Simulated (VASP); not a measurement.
# Ti2SnC (P6_3/mmc) in VASP: notebook

The runs below take Ti2SnC through single point, relaxation of shape and atoms at fixed volume, with PBEsol.

Program: VASP 6.6.1. These are calculated values, not measurements. Logs are shortened: lines on timing, memory, paths and dates and some standing lists are left out, and cuts for length are marked.

## Step 1: The cell of the first run

Symmetry: P6_3/mmc, No. 194, hexagonal system. Conventional cell: a = 3.234 Å, b = 3.234 Å, c = 14.140 Å, α = 90.00°, β = 90.00°, γ = 120.00°. Within 2.9 Å of Ti (site symmetry 3m) lie 3 C at 2.17 Å and 3 Ti at 2.88 Å. Sn (site symmetry -6m2) has 6 Ti at 3.07 Å and 6 Sn at 3.23 Å and 6 C at 4.00 Å within 4.0 Å. Within 2.9 Å of C (site symmetry -3m) lie 6 Ti at 2.17 Å.

## Step 2: Single point, PBEsol (16.01 Å³/atom)

File INCAR:

```
  PREC = Accurate
  ENCUT = 520
  EDIFF = 1E-6
  ISMEAR = 0
  SIGMA = 0.1
  LREAL = False
  LASPH = True
  NELM = 60
  ALGO = Normal
  ISIF = 2
  LWAVE = False
  LCHARG = True
  GGA = PS
  LELF = True
  LVHAR = True
  NBANDS = 52
```

File KPOINTS:

```
Automatic mesh
0
Gamma
  15 15 4
```

File POSCAR:

```
Ti2SnC
1.0
    3.2337595483      0.0000000000      0.0000000000
   -1.6168797741      2.8005179186      0.0000000000
    0.0000000000      0.0000000000     14.1395341093
Ti Sn C
4 2 2
Direct
    0.3333333333      0.6666666667      0.0777187222
    0.3333333333      0.6666666667      0.4222812778
    0.6666666667      0.3333333333      0.5777187222
    0.6666666667      0.3333333333      0.9222812778
    0.3333333333      0.6666666667      0.7500000000
    0.6666666667      0.3333333333      0.2500000000
    0.0000000000      0.0000000000      0.0000000000
    0.0000000000      0.0000000000      0.5000000000
```

Potentials or basis: VASP PAW PBE potentials, release 64 (Ti_sv, Sn_d, C).

On the command line:

```bash
> cat potpaw_PBE.64/Ti_sv/POTCAR potpaw_PBE.64/Sn_d/POTCAR potpaw_PBE.64/C/POTCAR > POTCAR
> mpirun -np 1 vasp_std > vasp.out
```

OUTCAR:

```text
PREC = Accurate
   ENCUT = 520
   EDIFF = 1E-6
   ISMEAR = 0
   LREAL = False
   LASPH = True
   NELM = 60
   ISIF = 2
   GGA = PS

 ion  position               nearest neighbor table
   1  0.333  0.667  0.078-   7 2.17   7 2.17   7 2.17   4 2.88   4 2.88   4 2.88   6 3.07   6 3.07
                             6 3.07
   2  0.333  0.667  0.422-   8 2.17   8 2.17   8 2.17   3 2.88   3 2.88   3 2.88   6 3.07   6 3.07
                             6 3.07
   3  0.667  0.333  0.578-   8 2.17   8 2.17   8 2.17   2 2.88   2 2.88   2 2.88   5 3.07   5 3.07
                             5 3.07
   4  0.667  0.333  0.922-   7 2.17   7 2.17   7 2.17   1 2.88   1 2.88   1 2.88   5 3.07   5 3.07
                             5 3.07
   5  0.333  0.667  0.750-   3 3.07   4 3.07   3 3.07   4 3.07   3 3.07   4 3.07
   6  0.667  0.333  0.250-   1 3.07   2 3.07   1 3.07   2 3.07   1 3.07   2 3.07
   7  0.000  0.000  0.000-   1 2.17   4 2.17   4 2.17   1 2.17   4 2.17   1 2.17
   8  0.000  0.000  0.500-   2 2.17   3 2.17   3 2.17   2 2.17   3 2.17   2 2.17

  LATTYP: Found a hexagonal cell.
 ALAT       =     3.2337595483
 C/A-ratio  =     4.3724754108

  Lattice vectors:

 A1 = (   3.2337595483,   0.0000000000,   0.0000000000)
 A2 = (  -1.6168797741,   2.8005179186,   0.0000000000)
 A3 = (   0.0000000000,   0.0000000000,  14.1395341093)

Analysis of symmetry for initial positions (statically):
=====================================================================
 Subroutine PRICEL returns:
 Original cell was already a primitive cell.

 Routine SETGRP: Setting up the symmetry group for a
 hexagonal supercell.

 Subroutine GETGRP returns: Found 24 space group operations
 (whereof 12 operations were pure point group operations)
 out of a pool of 24 trial point group operations.

The static configuration has the point symmetry D_3d.
 The point group associated with its full space group is D_6h.

Analysis of symmetry for dynamics (positions and initial velocities):
=====================================================================
 Subroutine PRICEL returns:
 Original cell was already a primitive cell.

 Routine SETGRP: Setting up the symmetry group for a
 hexagonal supercell.

 Subroutine GETGRP returns: Found 24 space group operations
[... 116 lines left out ...]
   EDIFF  = 0.1E-05   stopping-criterion for ELM
   LREAL  =      F    real-space projection
   EDIFFG = 0.1E-04   stopping-criterion for IOM
   NSW    =      0    number of steps for IOM
   IBRION =     -1    ionic relax: 0-MD 1-quasi-New 2-CG
   NFREE  =      0    steps in history (QN), initial steepest desc. (CG)
   ISIF   =      2    stress and relaxation
   ISYM   =      2    0-nonsym 1-usesym 2-fastsym
   POTIM  = 0.5000    time-step for ionic-motion
   TEBEG  =    0.0;   TEEND  =   0.0 temperature during run
   PSTRESS=    0.0 pullay stress
   NELECT =      84.0000    total number of electrons
   NUPDOWN=      -1.0000    fix difference up-down
   EMIN   =  10.00;   EMAX   =-10.00  energy-range for DOS
   EFERMI =   0.00;   METHOD = LEGACY
   ISMEAR =     0;   SIGMA  =   0.10  broadening in eV -4-tet -1-fermi 0-gaus
   EFERMI_NEDOS =   21; number of points for ismear=-14 and -15
   IALGO  =     38    algorithm
   IMIX   =      4    mixing-type and parameters
     AMIX     =   0.40;   BMIX     =  1.00
     AMIX_MAG =   1.60;   BMIX_MAG =  1.00
  volume/ion in A,a.u.               =      16.01       108.02
  Fermi-wavevector in a.u.,A,eV,Ry     =   1.422463  2.688065 27.530028  2.023400
  Thomas-Fermi vector in A             =   2.543164
   LORBIT       =      0    0 simple, 1 ext, 2 COOP (PROOUT), +10 PAW based schemes
   GGA     = PS    functional components
   LHFCALC =     F    Hartree Fock is set to
   AEXX    =    0.0000 exact exchange contribution
   IVDW    =     0    specifies the selected vdW correction
   LEPSILON=     F    determine dielectric tensor
   LRPA    =     F    only Hartree local field effects (RPA)
 non-spin polarized calculation
 Gauss-broadening in eV      SIGMA  =   0.10
  energy-cutoff  :      520.00
  volume of cell :      128.05
 maximum number of plane-waves:      3516
   NGX = 13   NGY = 13   NGZ = 53

 number of electron      83.9999962 magnetization

 Free energy of the ion-electron system (eV)
  ---------------------------------------------------
  ext. energy  EPLUGINS =         0.00000000
  ---------------------------------------------------
  free energy    TOTEN  =       -67.23568224 eV

  energy without entropy =      -67.21713913  energy(sigma->0) =      -67.22641069

 E-fermi :   8.9390     XC(G=0): -11.6238

 val. band max:        8.9361840068   @ k =   0.2667   0.2667   0.0000
 cond. band min:       8.9400400551   @ k =   0.2000   0.1333   0.0000
 fundamental gap:      0.0038560482
 Fermi energy:         8.9390000229

 k-point     1 :       0.0000    0.0000    0.0000
  band No.  band energies     occupation
      1     -48.0118      2.00000
      2     -48.0117      2.00000
      3     -47.9395      2.00000
      4     -47.9395      2.00000
      5     -24.6108      2.00000
      6     -24.6093      2.00000
[... 1309 lines left out ...]
     51      11.0543      0.00000
     52      11.1995      0.00000

 [... further k-points ...]

------------------------ aborting loop because EDIFF is reached ----------------------------------------

  FORCE on cell =-STRESS in cart. coord.  units (eV):
  Direction    XX          YY          ZZ          XY          YZ          ZX
  --------------------------------------------------------------------------------------
  -------------------------------------------------------------------------------------
  Total       -8.8289772     -8.8289772     -8.8426056     -0.0000000     -0.0000000     -0.0000000
  in kB     -110.4688413   -110.4688413   -110.6393608     -0.0000000     -0.0000000     -0.0000000
  external PRESSURE =    -110.5256811 kB  Pullay stress =       0.0000000 kB

 VOLUME and BASIS-vectors are now :
 -----------------------------------------------------------------------------
  energy-cutoff  :      520.00
  volume of cell :      128.05
      direct lattice vectors                 reciprocal lattice vectors
     3.233759548  0.000000000  0.000000000     0.309237587  0.178538404  0.000000000
    -1.616879774  2.800517919  0.000000000     0.000000000  0.357076808  0.000000000
     0.000000000  0.000000000 14.139534109     0.000000000  0.000000000  0.070723688

 POSITION                                       TOTAL-FORCE (eV/Angst)
 -----------------------------------------------------------------------------------
     -0.00000      1.86701      1.09891         0.000000     -0.000000      0.017298
     -0.00000      1.86701      5.97086        -0.000000     -0.000000     -0.017298
      1.61688      0.93351      8.16867        -0.000000      0.000000      0.017298
      1.61688      0.93351     13.04063         0.000000     -0.000000     -0.017298
     -0.00000      1.86701     10.60465        -0.000000      0.000000     -0.000000
      1.61688      0.93351      3.53488         0.000000     -0.000000     -0.000000
      0.00000      0.00000      0.00000        -0.000000     -0.000000     -0.000000
      0.00000      0.00000      7.06977        -0.000000     -0.000000     -0.000000
 -----------------------------------------------------------------------------------
    total drift:                               -0.000000      0.000000     -0.000000

  FREE ENERGIE OF THE ION-ELECTRON SYSTEM (eV)
  ---------------------------------------------------
  free  energy   TOTEN  =       -67.2356822445 eV

  energy  without entropy=      -67.2171391299  energy(sigma->0) =      -67.22641069
```

stdout:

```text
POSCAR found type information on POSCAR TiSnC
 POSCAR found :  3 types and       8 ions
 scaLAPACK will be used
 -----------------------------------------------------------------------------
|                                                                             |
|                                                                             |
|     You enforced a specific xc type in the INCAR file but a different       |
|     I HOPE YOU KNOW WHAT YOU ARE DOING!                                     |
|                                                                             |
 -----------------------------------------------------------------------------

 LDA part: xc-table for (Slater+PW92), standard interpolation
 POSCAR, INCAR and KPOINTS ok, starting setup
 FFT: planning ... GRIDC
 FFT: planning ... GRID_SOFT
 FFT: planning ... GRID
 WAVECAR not read
 entering main loop
```

It took 10 min on 1 thread of Intel Xeon Platinum 8259CL at 2.50GHz (Skylake/Cascade Lake), shared host; peak memory 0.55 GiB.

Results:

| Property | Result |
| --- | --- |
| Free energy | -67.2357 eV |
| Pressure | -11.1 GPa |
| Largest force | 0.017 eV/Å |
| Band gap on the k mesh | zero (bands 42 and 43 overlap by 1.05 eV) |

Forces in eV/Å, atoms in the order of the input:
```
Ti   0.000  0.000  0.017
Ti   0.000  0.000 -0.017
Ti   0.000  0.000  0.017
Ti   0.000  0.000 -0.017
Sn   0.000  0.000  0.000
Sn   0.000  0.000  0.000
C    0.000  0.000  0.000
C    0.000  0.000  0.000
```

Caveat: the cell stands under tension; the PAW data sets were made with another functional, which shifts forces and pressure a little; spin-orbit coupling is left out, which moves the levels of the heavy elements.

## Step 3: Relaxation of shape and atoms at fixed volume, PBEsol (13.68 Å³/atom)

This run uses another cell than the first one, of 13.68 Å³/atom.

File INCAR:

```
PREC = Accurate ; ENCUT = 600
EDIFF = 1E-6 ; ISMEAR = 0
SIGMA = 0.1 ; LREAL = F
LASPH = T ; NELM = 80
ALGO = Fast ; ISIF = 4
LWAVE = F ; LCHARG = F
GGA = PS ; IBRION = 2
NSW = 50 ; EDIFFG = -0.01
```

File KPOINTS:

```
regular mesh
0
Gamma
  15 15 4
```

File POSCAR:

```
Ti2SnC
1.0
    3.0737204287      0.0000000000      0.0000000000
   -1.5368602143      2.6619199753      0.0000000000
    0.0000000000      0.0000000000     13.3738666754
Ti Sn C
4 2 2
Direct
    0.3333333333      0.6666666667      0.0818152996
    0.3333333333      0.6666666667      0.4181847004
    0.6666666667      0.3333333333      0.5818152996
    0.6666666667      0.3333333333      0.9181847004
    0.3333333333      0.6666666667      0.7500000000
    0.6666666667      0.3333333333      0.2500000000
    0.0000000000      0.0000000000      0.0000000000
    0.0000000000      0.0000000000      0.5000000000
```

Potentials or basis: VASP PAW PBE potentials, release 64 (Ti_sv, Sn_d, C).

On the command line:

```bash
> cat potpaw_PBE.64/Ti_sv/POTCAR potpaw_PBE.64/Sn_d/POTCAR potpaw_PBE.64/C/POTCAR > POTCAR
> mpirun -np 1 vasp_std > vasp.out
```

OUTCAR:

```text
PREC = Accurate
   ENCUT = 600
   EDIFF = 1E-6
   ISMEAR = 0
   LREAL = F
   LASPH = T
   NELM = 80
   ISIF = 4
   GGA = PS
   IBRION = 2
   NSW = 50
   EDIFFG = -0.01

 ion  position               nearest neighbor table
   1  0.333  0.667  0.082-   7 2.08   7 2.08   7 2.08   4 2.82   4 2.82   4 2.82   6 2.87   6 2.87
                             6 2.87
   2  0.333  0.667  0.418-   8 2.08   8 2.08   8 2.08   3 2.82   3 2.82   3 2.82   6 2.87   6 2.87
                             6 2.87
   3  0.667  0.333  0.582-   8 2.08   8 2.08   8 2.08   2 2.82   2 2.82   2 2.82   5 2.87   5 2.87
                             5 2.87
   4  0.667  0.333  0.918-   7 2.08   7 2.08   7 2.08   1 2.82   1 2.82   1 2.82   5 2.87   5 2.87
                             5 2.87
   5  0.333  0.667  0.750-   3 2.87   4 2.87   3 2.87   4 2.87   3 2.87   4 2.87
   6  0.667  0.333  0.250-   1 2.87   2 2.87   1 2.87   2 2.87   1 2.87   2 2.87
   7  0.000  0.000  0.000-   1 2.08   4 2.08   1 2.08   4 2.08   4 2.08   1 2.08
   8  0.000  0.000  0.500-   2 2.08   3 2.08   2 2.08   3 2.08   3 2.08   2 2.08

  LATTYP: Found a hexagonal cell.
 ALAT       =     3.0737204287
 C/A-ratio  =     4.3510354912

  Lattice vectors:

 A1 = (   3.0737204287,   0.0000000000,   0.0000000000)
 A2 = (  -1.5368602143,   2.6619199753,   0.0000000000)
 A3 = (   0.0000000000,   0.0000000000,  13.3738666754)

Analysis of symmetry for initial positions (statically):
=====================================================================
 Subroutine PRICEL returns:
 Original cell was already a primitive cell.

 Routine SETGRP: Setting up the symmetry group for a
 hexagonal supercell.

 Subroutine GETGRP returns: Found 24 space group operations
 (whereof 12 operations were pure point group operations)
 out of a pool of 24 trial point group operations.

The static configuration has the point symmetry D_3d.
 The point group associated with its full space group is D_6h.

[... 176 lines left out ...]
  energy without entropy =      -67.42808808  energy(sigma->0) =      -67.43628582

------------------------ aborting loop EDIFF was not reached (unconverged)  ----------------------------

  FORCE on cell =-STRESS in cart. coord.  units (eV):
  Direction    XX          YY          ZZ          XY          YZ          ZX
  --------------------------------------------------------------------------------------
  -------------------------------------------------------------------------------------
  Total        7.5354644      7.5354644      7.6899471      0.0000000      0.0000000      0.0000000
  in kB      110.3327033    110.3327033    112.5946063      0.0000000      0.0000000      0.0000000
  external PRESSURE =     111.0866709 kB  Pullay stress =       0.0000000 kB
[... 29 lines left out ...]
--------------------------------------- Ionic step        2  -------------------------------------------

 number of electron      83.9999997 magnetization

------------------------ aborting loop because EDIFF is reached ----------------------------------------

  FORCE on cell =-STRESS in cart. coord.  units (eV):
  Direction    XX          YY          ZZ          XY          YZ          ZX
  --------------------------------------------------------------------------------------
  -------------------------------------------------------------------------------------
  Total        7.1288864      7.1288864      7.0808519      0.0000000     -0.0000000     -0.0000000
  in kB      104.3796718    104.3796718    103.6763607      0.0000000     -0.0000000     -0.0000000
  external PRESSURE =     104.1452348 kB  Pullay stress =       0.0000000 kB
[... 29 lines left out ...]
--------------------------------------- Ionic step        3  -------------------------------------------

 number of electron      83.9999998 magnetization

 Free energy of the ion-electron system (eV)
  ---------------------------------------------------
  ext. energy  EPLUGINS =         0.00000000
  ---------------------------------------------------
  free energy    TOTEN  =       -67.45174712 eV

  energy without entropy =      -67.43422630  energy(sigma->0) =      -67.44298671

 E-fermi :  10.8610     XC(G=0): -12.4451

 val. band max:       10.8609193049   @ k =   0.0667   0.0667   0.0000
 cond. band min:      10.8682095536   @ k =   0.0667   0.0667   0.2500
 fundamental gap:      0.0072902488
 Fermi energy:        10.8609656672

 k-point     1 :       0.0000    0.0000    0.0000
  band No.  band energies     occupation
      1     -45.7418      2.00000
      2     -45.7416      2.00000
      3     -45.6502      2.00000
      4     -45.6500      2.00000
      5     -22.4419      2.00000
      6     -22.4361      2.00000
[... 1261 lines left out ...]
     49      12.6419      0.00000
     50      13.6676      0.00000

 [... further k-points ...]

------------------------ aborting loop because EDIFF is reached ----------------------------------------

  FORCE on cell =-STRESS in cart. coord.  units (eV):
  Direction    XX          YY          ZZ          XY          YZ          ZX
  --------------------------------------------------------------------------------------
  -------------------------------------------------------------------------------------
  Total        7.1961645      7.1961645      7.1746810      0.0000000      0.0000000      0.0000000
  in kB      105.3647438    105.3647438    105.0501876      0.0000000      0.0000000      0.0000000
  external PRESSURE =     105.2598917 kB  Pullay stress =       0.0000000 kB
[... 23 lines left out ...]
  FREE ENERGIE OF THE ION-ELECTRON SYSTEM (eV)
  ---------------------------------------------------
  free  energy   TOTEN  =       -67.4517471177 eV

  energy  without entropy=      -67.4342262991  energy(sigma->0) =      -67.44298671

 reached required accuracy - stopping structural energy minimisation
```

OSZICAR:

```text
N       E                     dE             d eps       ncg     rms          rms(c)
DAV:   1     0.118033058181E+04    0.11803E+04   -0.44898E+04  8124   0.271E+03
DAV:   2     0.130895629282E+03   -0.10494E+04   -0.10315E+04  8100   0.732E+02
DAV:   3    -0.595375224241E+02   -0.19043E+03   -0.18567E+03 10882   0.254E+02
[... 127 lines left out ...]
RMM:   7    -0.674517408205E+02   -0.32658E-05   -0.36928E-05 10190   0.260E-02    0.122E-03
RMM:   8    -0.674517434125E+02   -0.25920E-05   -0.28721E-05  9631   0.202E-02    0.102E-03
RMM:   9    -0.674517449640E+02   -0.15515E-05   -0.17695E-05  8900   0.168E-02    0.744E-04
RMM:  10    -0.674517463061E+02   -0.13421E-05   -0.14883E-05  8540   0.145E-02    0.485E-04
RMM:  11    -0.674517471177E+02   -0.81164E-06   -0.96861E-06  8294   0.126E-02
   3 F= -.67451747E+02 E0= -.67442987E+02  d E =-.726357E-02
```

It took 2.5 h on 1 thread of Oxide Virtual Turin-like, shared host; peak memory 0.58 GiB.

Results:

```yaml
Free_energy: -67.4517 eV
Energy_gained_by_relaxing: 0.9 meV/atom
Ionic_steps: 3
Pressure_after_relaxing: 10.5 GPa
Band_gap_on_the_k_mesh: zero (bands 42 and 43 overlap by 1.45 eV)
```

Step by step:
| step | energy change (eV) | largest force (eV/Å) | pressure (GPa) | volume (Å³) |
| --- | --- | --- | --- | --- |
| 1 | 0.0000 | 0.2948 | 11.11 | 109.42 |
| 2 | -0.0070 | 0.0516 | 10.41 | 109.42 |
| 3 | -0.0073 | 0.0004 | 10.53 | 109.42 |

Final structure:
```xyz
8
Lattice="3.0729 0.0000 0.0000 -1.5365 2.6612 0.0000 0.0000 0.0000 13.3810" Properties=species:S:1:pos:R:3 pbc="T T T"
Ti    0.0000    1.7741    1.1069
Ti    0.0000    1.7741    5.5836
Ti    1.5365    0.8871    7.7974
Ti    1.5365    0.8871   12.2740
Sn    0.0000    1.7741   10.0357
Sn    1.5365    0.8871    3.3452
C     0.0000    0.0000    0.0000
C     0.0000    0.0000    6.6905
```

Caveat: the PAW data sets were made with another functional, which shifts forces and pressure a little; spin-orbit coupling is left out, which moves the levels of the heavy elements.
